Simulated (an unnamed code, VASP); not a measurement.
# HfS2: VASP beside the unnamed code, part 2 of 3

One calculation is typed for both programs; each brings its own data sets. How far apart do they land? The cell is taken from a series of runs on this material, whose earlier steps may have relaxed, scaled, displaced or heated it; both programs get it as it stands.

VASP 6.6.1 and the unnamed code.

So far: The structure; the unnamed code: zone-centre phonons, PBE.

### 3. VASP: zone-centre phonons, PBE

Level of this step: PBE; plane waves and PAW (Hf_pv, S) (VASP).

The same cell, functional and mesh now go to VASP, with its own data sets.

Lines of VASP's logs that name or quote its potential files are left out.

Contents of INCAR:

```
SYSTEM = HfS2
PREC = Accurate
ENCUT = 500
EDIFF = 1E-08
NELM = 120
ISMEAR = 0
SIGMA = 0.01
LREAL = .FALSE.
ALGO = Normal
GGA = PE
NBANDS = 17
LASPH = .TRUE.
LORBIT = 11
LWAVE = .FALSE.
LCHARG = .FALSE.
ISIF = 2
IBRION = 8
LEPSILON = .TRUE.
GGA_COMPAT = .FALSE.
EFERMI = MIDGAP
KPAR = 2
```

Contents of POSCAR:

```
HfS2
1.0
    3.6525515668      0.0000000000      0.0000000000
   -1.8262757834      3.1632024454      0.0000000000
    0.0000000000      0.0000000000      6.9649065103
Hf S
1 2
Direct
    0.0000000000      0.0000000000      0.0000000000
    0.6666666667      0.3333333333      0.7923400722
    0.3333333333      0.6666666667      0.2076599278
```

Contents of KPOINTS:

```
Automatic mesh
0
Gamma
9 9 4
0 0 0
```

The projector-augmented-wave data sets are Hf_pv and S (PBE family, release 64).

The run is started by

```
mpirun -np 2 vasp_std
```

The log of the run:

```text
[banner, memory and clock lines left out]
running    2 mpi-ranks, on    1 nodes
 distrk:  each k-point on    1 cores,    2 groups
 distr:  one band on    1 cores,    1 groups

 POSCAR found type information on POSCAR HfS
 POSCAR found :  2 types and       3 ions
 LDA part: xc-table for (Slater+PW92), standard interpolation
 POSCAR, INCAR and KPOINTS ok, starting setup
 FFT: planning ... GRIDC
 FFT: planning ... GRID_SOFT
 FFT: planning ... GRID
 WAVECAR not read
 entering main loop
       N       E                     dE             d eps       ncg     rms          rms(c)
DAV:   1     0.992475464907E+02    0.99248E+02   -0.10562E+04  1478   0.108E+03
DAV:   2    -0.183169058701E+02   -0.11756E+03   -0.11383E+03  1923   0.238E+02
DAV:   3    -0.247313551334E+02   -0.64144E+01   -0.63952E+01  1977   0.498E+01
DAV:   4    -0.248244594048E+02   -0.93104E-01   -0.93037E-01  2017   0.682E+00
DAV:   5    -0.248268558991E+02   -0.23965E-02   -0.23962E-02  2077   0.101E+00    0.478E+01
DAV:   6    -0.230330279382E+02    0.17938E+01   -0.49706E+00  1695   0.107E+01    0.361E+01
DAV:   7    -0.230015485531E+02    0.31479E-01   -0.17959E+00  1962   0.768E+00    0.335E+00
DAV:   8    -0.229332229845E+02    0.68326E-01   -0.32944E-01  1745   0.320E+00    0.184E+00
DAV:   9    -0.229306718486E+02    0.25511E-02   -0.27551E-02  2007   0.103E+00    0.793E-01
DAV:  10    -0.229308075109E+02   -0.13566E-03   -0.33751E-03  1910   0.303E-01    0.338E-01
DAV:  11    -0.229308849679E+02   -0.77457E-04   -0.16730E-04  1824   0.900E-02    0.148E-01
DAV:  12    -0.229308946563E+02   -0.96884E-05   -0.36020E-05  1749   0.353E-02    0.443E-02
DAV:  13    -0.229308992916E+02   -0.46353E-05   -0.12436E-05  1685   0.209E-02    0.149E-02
DAV:  14    -0.229308998152E+02   -0.52363E-06   -0.16669E-06  1975   0.919E-03    0.676E-03
DAV:  15    -0.229308998987E+02   -0.83456E-07   -0.10474E-07  1962   0.198E-03    0.256E-03
DAV:  16    -0.229308999683E+02   -0.69633E-07   -0.61790E-08  1700   0.149E-03    0.191E-03
DAV:  17    -0.229308999357E+02    0.32588E-07   -0.53971E-09  1433   0.418E-04    0.134E-03
DAV:  18    -0.229308999328E+02    0.28942E-08   -0.13265E-09   938   0.218E-04
   1 F= -.22930900E+02 E0= -.22930900E+02  d E =0.000000E+00
 Linear response reoptimize wavefunctions to high precision
DAV:   1    -0.229308999405E+02   -0.76345E-08   -0.24603E-10  1232   0.111E-04
DAV:   2    -0.229308999405E+02    0.45475E-11   -0.18856E-11   896   0.370E-05
 Linear response G [H, r] |phi>, progress :
  Direction:   1
       N       E                     dE             d eps       ncg     rms
RMM:   1    -0.757672706629E+02   -0.75767E+02    0.12171E+03  1844   0.218E+02
RMM:   2    -0.877225024809E+02   -0.11955E+02   -0.64755E+01  2938   0.375E+01
RMM:   3    -0.879779820216E+02   -0.25548E+00   -0.48144E+00  3042   0.102E+01
RMM:   4    -0.879533357784E+02    0.24646E-01   -0.35944E-01  3193   0.289E+00
RMM:   5    -0.879520323087E+02    0.13035E-02   -0.51632E-02  3358   0.824E-01
RMM:   6    -0.879509808881E+02    0.10514E-02    0.23197E-03  3269   0.230E-01
RMM:   7    -0.879515317170E+02   -0.55083E-03   -0.28111E-03  3333   0.694E-02
RMM:   8    -0.879517672282E+02   -0.23551E-03   -0.67153E-04  3337   0.231E-02
RMM:   9    -0.879518467447E+02   -0.79516E-04   -0.30784E-04  3351   0.973E-03
RMM:  10    -0.879518357596E+02    0.10985E-04    0.40862E-04  3206   0.602E-03
RMM:  11    -0.879518254797E+02    0.10280E-04    0.34977E-04  3114   0.503E-03
RMM:  12    -0.879518348399E+02   -0.93603E-05    0.22777E-04  2993   0.474E-03
RMM:  13    -0.879518324532E+02    0.23867E-05    0.40161E-04  2906   0.467E-03
RMM:  14    -0.879518352468E+02   -0.27935E-05    0.22279E-04  2797   0.464E-03
 Linear response G [H, r] |phi>, progress :
  Direction:   2
       N       E                     dE             d eps       ncg     rms
RMM:   1    -0.763158440051E+02   -0.76316E+02    0.11948E+03  1844   0.217E+02
RMM:   2    -0.898924382744E+02   -0.13577E+02   -0.64951E+01  2951   0.373E+01
RMM:   3    -0.902052905264E+02   -0.31285E+00   -0.43040E+00  3068   0.970E+00
RMM:   4    -0.901905915871E+02    0.14699E-01   -0.26025E-01  3163   0.252E+00
RMM:   5    -0.901909833669E+02   -0.39178E-03   -0.37103E-02  3330   0.731E-01
RMM:   6    -0.901911192528E+02   -0.13589E-03   -0.36815E-03  3243   0.205E-01
RMM:   7    -0.901913409760E+02   -0.22172E-03   -0.29647E-03  3312   0.578E-02
RMM:   8    -0.901911289480E+02    0.21203E-03   -0.24041E-03  3283   0.185E-02
RMM:   9    -0.901911240967E+02    0.48513E-05   -0.34608E-05  3333   0.782E-03
RMM:  10    -0.901911254834E+02   -0.13867E-05   -0.59154E-05  3193   0.499E-03
RMM:  11    -0.901911244095E+02    0.10739E-05   -0.34949E-05  3116   0.423E-03
RMM:  12    -0.901911244217E+02   -0.12192E-07    0.13996E-04  3004   0.406E-03
RMM:  13    -0.901911251968E+02   -0.77507E-06   -0.30706E-05  2905   0.399E-03
RMM:  14    -0.901911275087E+02   -0.23119E-05   -0.78188E-05  2811   0.397E-03
[...]
RMM:   9    -0.184423514760E+01   -0.43019E-05   -0.72970E-06  5909   0.128E-02    0.127E-03
RMM:  10    -0.184423071027E+01    0.44373E-05    0.32135E-06  6162   0.294E-03    0.856E-04
RMM:  11    -0.184424777503E+01   -0.17065E-04   -0.13988E-06  6386   0.910E-04    0.269E-04
RMM:  12    -0.184423996073E+01    0.78143E-05    0.13926E-07  6240   0.501E-04    0.314E-04
[...]
RMM:   7    -0.224506395431E+00   -0.73993E-05   -0.10440E-06  6977   0.438E-03    0.480E-03
RMM:   8    -0.224499905170E+00    0.64903E-05    0.42859E-07  7043   0.178E-03    0.142E-03
RMM:   9    -0.224499834563E+00    0.70607E-07    0.41339E-07  7462   0.720E-04    0.862E-05
RMM:  10    -0.224499854508E+00   -0.19945E-07    0.13692E-07  7730   0.307E-04    0.791E-05
RMM:  11    -0.224499974970E+00   -0.12046E-06    0.19635E-07  7649   0.192E-04    0.560E-05
RMM:  12    -0.224499936610E+00    0.38360E-07    0.62087E-08  7689   0.142E-04    0.181E-05
RMM:  13    -0.224499916043E+00    0.20567E-07    0.47214E-08  7806   0.119E-04    0.669E-06
RMM:  14    -0.224499905587E+00    0.10456E-07    0.23147E-08  7616   0.108E-04    0.310E-06
RMM:  15    -0.224499897704E+00    0.78835E-08    0.15553E-08  7334   0.102E-04    0.224E-06
 first order change of Fermi-energy   0.75668E-04
 force on displaced ion       1 direction 1 :  -3.312   0.000   0.000
 Born effective charge ion    1 direction 1 :   6.786   0.000   0.000
 Linear response progress:
  Degree of freedom:   2/  4
       N       E                     dE             d eps       ncg     rms          rms(c)
RMM:   1    -0.258461958160E+00   -0.25846E+00    0.36123E+00  1661   0.117E+01
RMM:   2    -0.261643218049E+00   -0.31813E-02   -0.37724E-02  2272   0.129E+00    0.427E-01
RMM:   3    -0.260401141020E+00    0.12421E-02   -0.21324E-03  2885   0.238E-01    0.213E-01
RMM:   4    -0.259758602760E+00    0.64254E-03   -0.23745E-04  3008   0.834E-02    0.145E-01
RMM:   5    -0.259167513249E+00    0.59109E-03   -0.21307E-04  2939   0.815E-02    0.204E-02
RMM:   6    -0.259190398368E+00   -0.22885E-04   -0.33798E-05  3095   0.212E-02    0.160E-02
RMM:   7    -0.259243400080E+00   -0.53002E-04   -0.40066E-06  2879   0.129E-02    0.103E-02
RMM:   8    -0.259234942710E+00    0.84574E-05   -0.44094E-07  2858   0.530E-03    0.301E-03
RMM:   9    -0.259235543964E+00   -0.60125E-06    0.56265E-06  3166   0.221E-03    0.881E-04
RMM:  10    -0.259236895912E+00   -0.13519E-05    0.36019E-06  3169   0.963E-04    0.316E-04
RMM:  11    -0.259236717084E+00    0.17883E-06    0.16826E-06  3155   0.467E-04    0.259E-04
RMM:  12    -0.259236389208E+00    0.32788E-06    0.12919E-06  3397   0.271E-04    0.561E-05
RMM:  13    -0.259236467332E+00   -0.78124E-07    0.57254E-07  3366   0.159E-04    0.367E-05
RMM:  14    -0.259236441093E+00    0.26239E-07    0.74796E-07  3340   0.122E-04    0.157E-05
RMM:  15    -0.259236431877E+00    0.92161E-08    0.76884E-08  3399   0.105E-04    0.765E-06
 first order change of Fermi-energy   0.60266E-04
 force on displaced ion       1 direction 3 :   0.000   0.000 -15.868
 Born effective charge ion    1 direction 3 :   0.000   0.000   1.281
 Linear response progress:
  Degree of freedom:   3/  4
       N       E                     dE             d eps       ncg     rms          rms(c)
RMM:   1    -0.104476004830E+00   -0.10448E+00    0.22392E-02 13876   0.192E+00
RMM:   2    -0.104751420067E+00   -0.27542E-03   -0.27337E-03  9304   0.323E-01    0.459E-01
RMM:   3    -0.105220562955E+00   -0.46914E-03   -0.41315E-04  9670   0.105E-01    0.273E-01
RMM:   4    -0.106021189884E+00   -0.80063E-03   -0.35517E-04  9430   0.932E-02    0.262E-02
RMM:   5    -0.105836629301E+00    0.18456E-03   -0.25934E-05  9855   0.257E-02    0.146E-02
RMM:   6    -0.105825962073E+00    0.10667E-04   -0.21595E-06 10349   0.731E-03    0.705E-03
RMM:   7    -0.105864784678E+00   -0.38823E-04   -0.84045E-07  9628   0.422E-03    0.198E-03
RMM:   8    -0.105851058206E+00    0.13726E-04   -0.12152E-07  9479   0.159E-03    0.878E-04
RMM:   9    -0.105851423488E+00   -0.36528E-06   -0.13271E-08 10698   0.521E-04    0.104E-04
RMM:  10    -0.105851869183E+00   -0.44569E-06    0.28188E-08 10567   0.198E-04    0.595E-05
RMM:  11    -0.105851745872E+00    0.12331E-06    0.73488E-08 11435   0.128E-04    0.430E-05
RMM:  12    -0.105851829252E+00   -0.83380E-07   -0.54850E-08 11481   0.105E-04    0.383E-05
RMM:  13    -0.105851853280E+00   -0.24028E-07    0.45089E-08 11859   0.938E-05    0.185E-05
RMM:  14    -0.105851853769E+00   -0.48901E-09    0.18535E-08 11374   0.914E-05    0.102E-05
 first order change of Fermi-energy  -0.10601E+00
 force on displaced ion       2 direction 1 :  -4.493  -0.001  -0.001
 Born effective charge ion    2 direction 1 :  -3.421   0.000   0.000
 Linear response progress:
  Degree of freedom:   4/  4
       N       E                     dE             d eps       ncg     rms          rms(c)
RMM:   1    -0.129491269484E+00   -0.12949E+00    0.18366E-02  3600   0.189E+00
RMM:   2    -0.128033755492E+00    0.14575E-02   -0.25150E-03  2428   0.308E-01    0.550E-01
RMM:   3    -0.128175626851E+00   -0.14187E-03   -0.48548E-04  2481   0.944E-02    0.297E-01
RMM:   4    -0.128449391821E+00   -0.27376E-03   -0.16828E-04  2585   0.502E-02    0.628E-02
RMM:   5    -0.128435771230E+00    0.13621E-04   -0.74165E-06  2619   0.177E-02    0.144E-02
RMM:   6    -0.128404642105E+00    0.31129E-04   -0.25706E-06  2551   0.569E-03    0.708E-03
RMM:   7    -0.128399713233E+00    0.49289E-05   -0.75434E-07  2692   0.253E-03    0.168E-03
RMM:   8    -0.128408611757E+00   -0.88985E-05   -0.13753E-07  2580   0.110E-03    0.465E-04
RMM:   9    -0.128408194440E+00    0.41732E-06    0.60629E-08  2670   0.359E-04    0.249E-04
RMM:  10    -0.128407220686E+00    0.97375E-06   -0.11712E-08  2556   0.257E-04    0.126E-04
RMM:  11    -0.128407494587E+00   -0.27390E-06   -0.47711E-08  2756   0.133E-04    0.649E-05
RMM:  12    -0.128407606106E+00   -0.11152E-06   -0.16385E-08  2893   0.106E-04    0.220E-05
RMM:  13    -0.128407529936E+00    0.76169E-07   -0.24507E-08  3021   0.924E-05    0.100E-05
RMM:  14    -0.128407545625E+00   -0.15688E-07   -0.11591E-07  3036   0.871E-05    0.437E-06
RMM:  15    -0.128407539654E+00    0.59713E-08   -0.27558E-07  2864   0.862E-05    0.189E-06
RMM:  16    -0.128407538777E+00    0.87704E-09   -0.28372E-07  2542   0.857E-05    0.773E-07
RMM:  17    -0.128407538955E+00   -0.17841E-09   -0.28864E-07  2458   0.856E-05    0.362E-07
RMM:  18    -0.128407539599E+00   -0.64367E-09   -0.28089E-07  2411   0.856E-05    0.165E-07
RMM:  19    -0.128407539769E+00   -0.17025E-09   -0.26248E-07  2408   0.856E-05    0.990E-08
 first order change of Fermi-energy   0.98005E-01
 force on displaced ion       2 direction 3 :   0.000  -0.000  -9.787
 Born effective charge ion    2 direction 3 :  -0.000   0.000  -0.640
 Born effective charges drift removed
 Linear response finished
```

Hardware: 2 MPI ranks of Intel Xeon Platinum 8375C at 2.90GHz (Ice Lake), shared host.

[end of part 2 of 3]

[Lines on the potential files, build, host, timing and source positions are cut from VASP's logs without a mark.]

[Logs are printed without paths, hosts, clocks, repeated set-up lines and the standing remarks that a program may print on its own settings, such as how far it seeks lower states.]

[Hosts, paths, dates, database ids (printed as entryN), source tags and the programs' standing remarks are cut or masked in the printed files.]

[VASP runs that did not converge can be left out without a line of their own.]
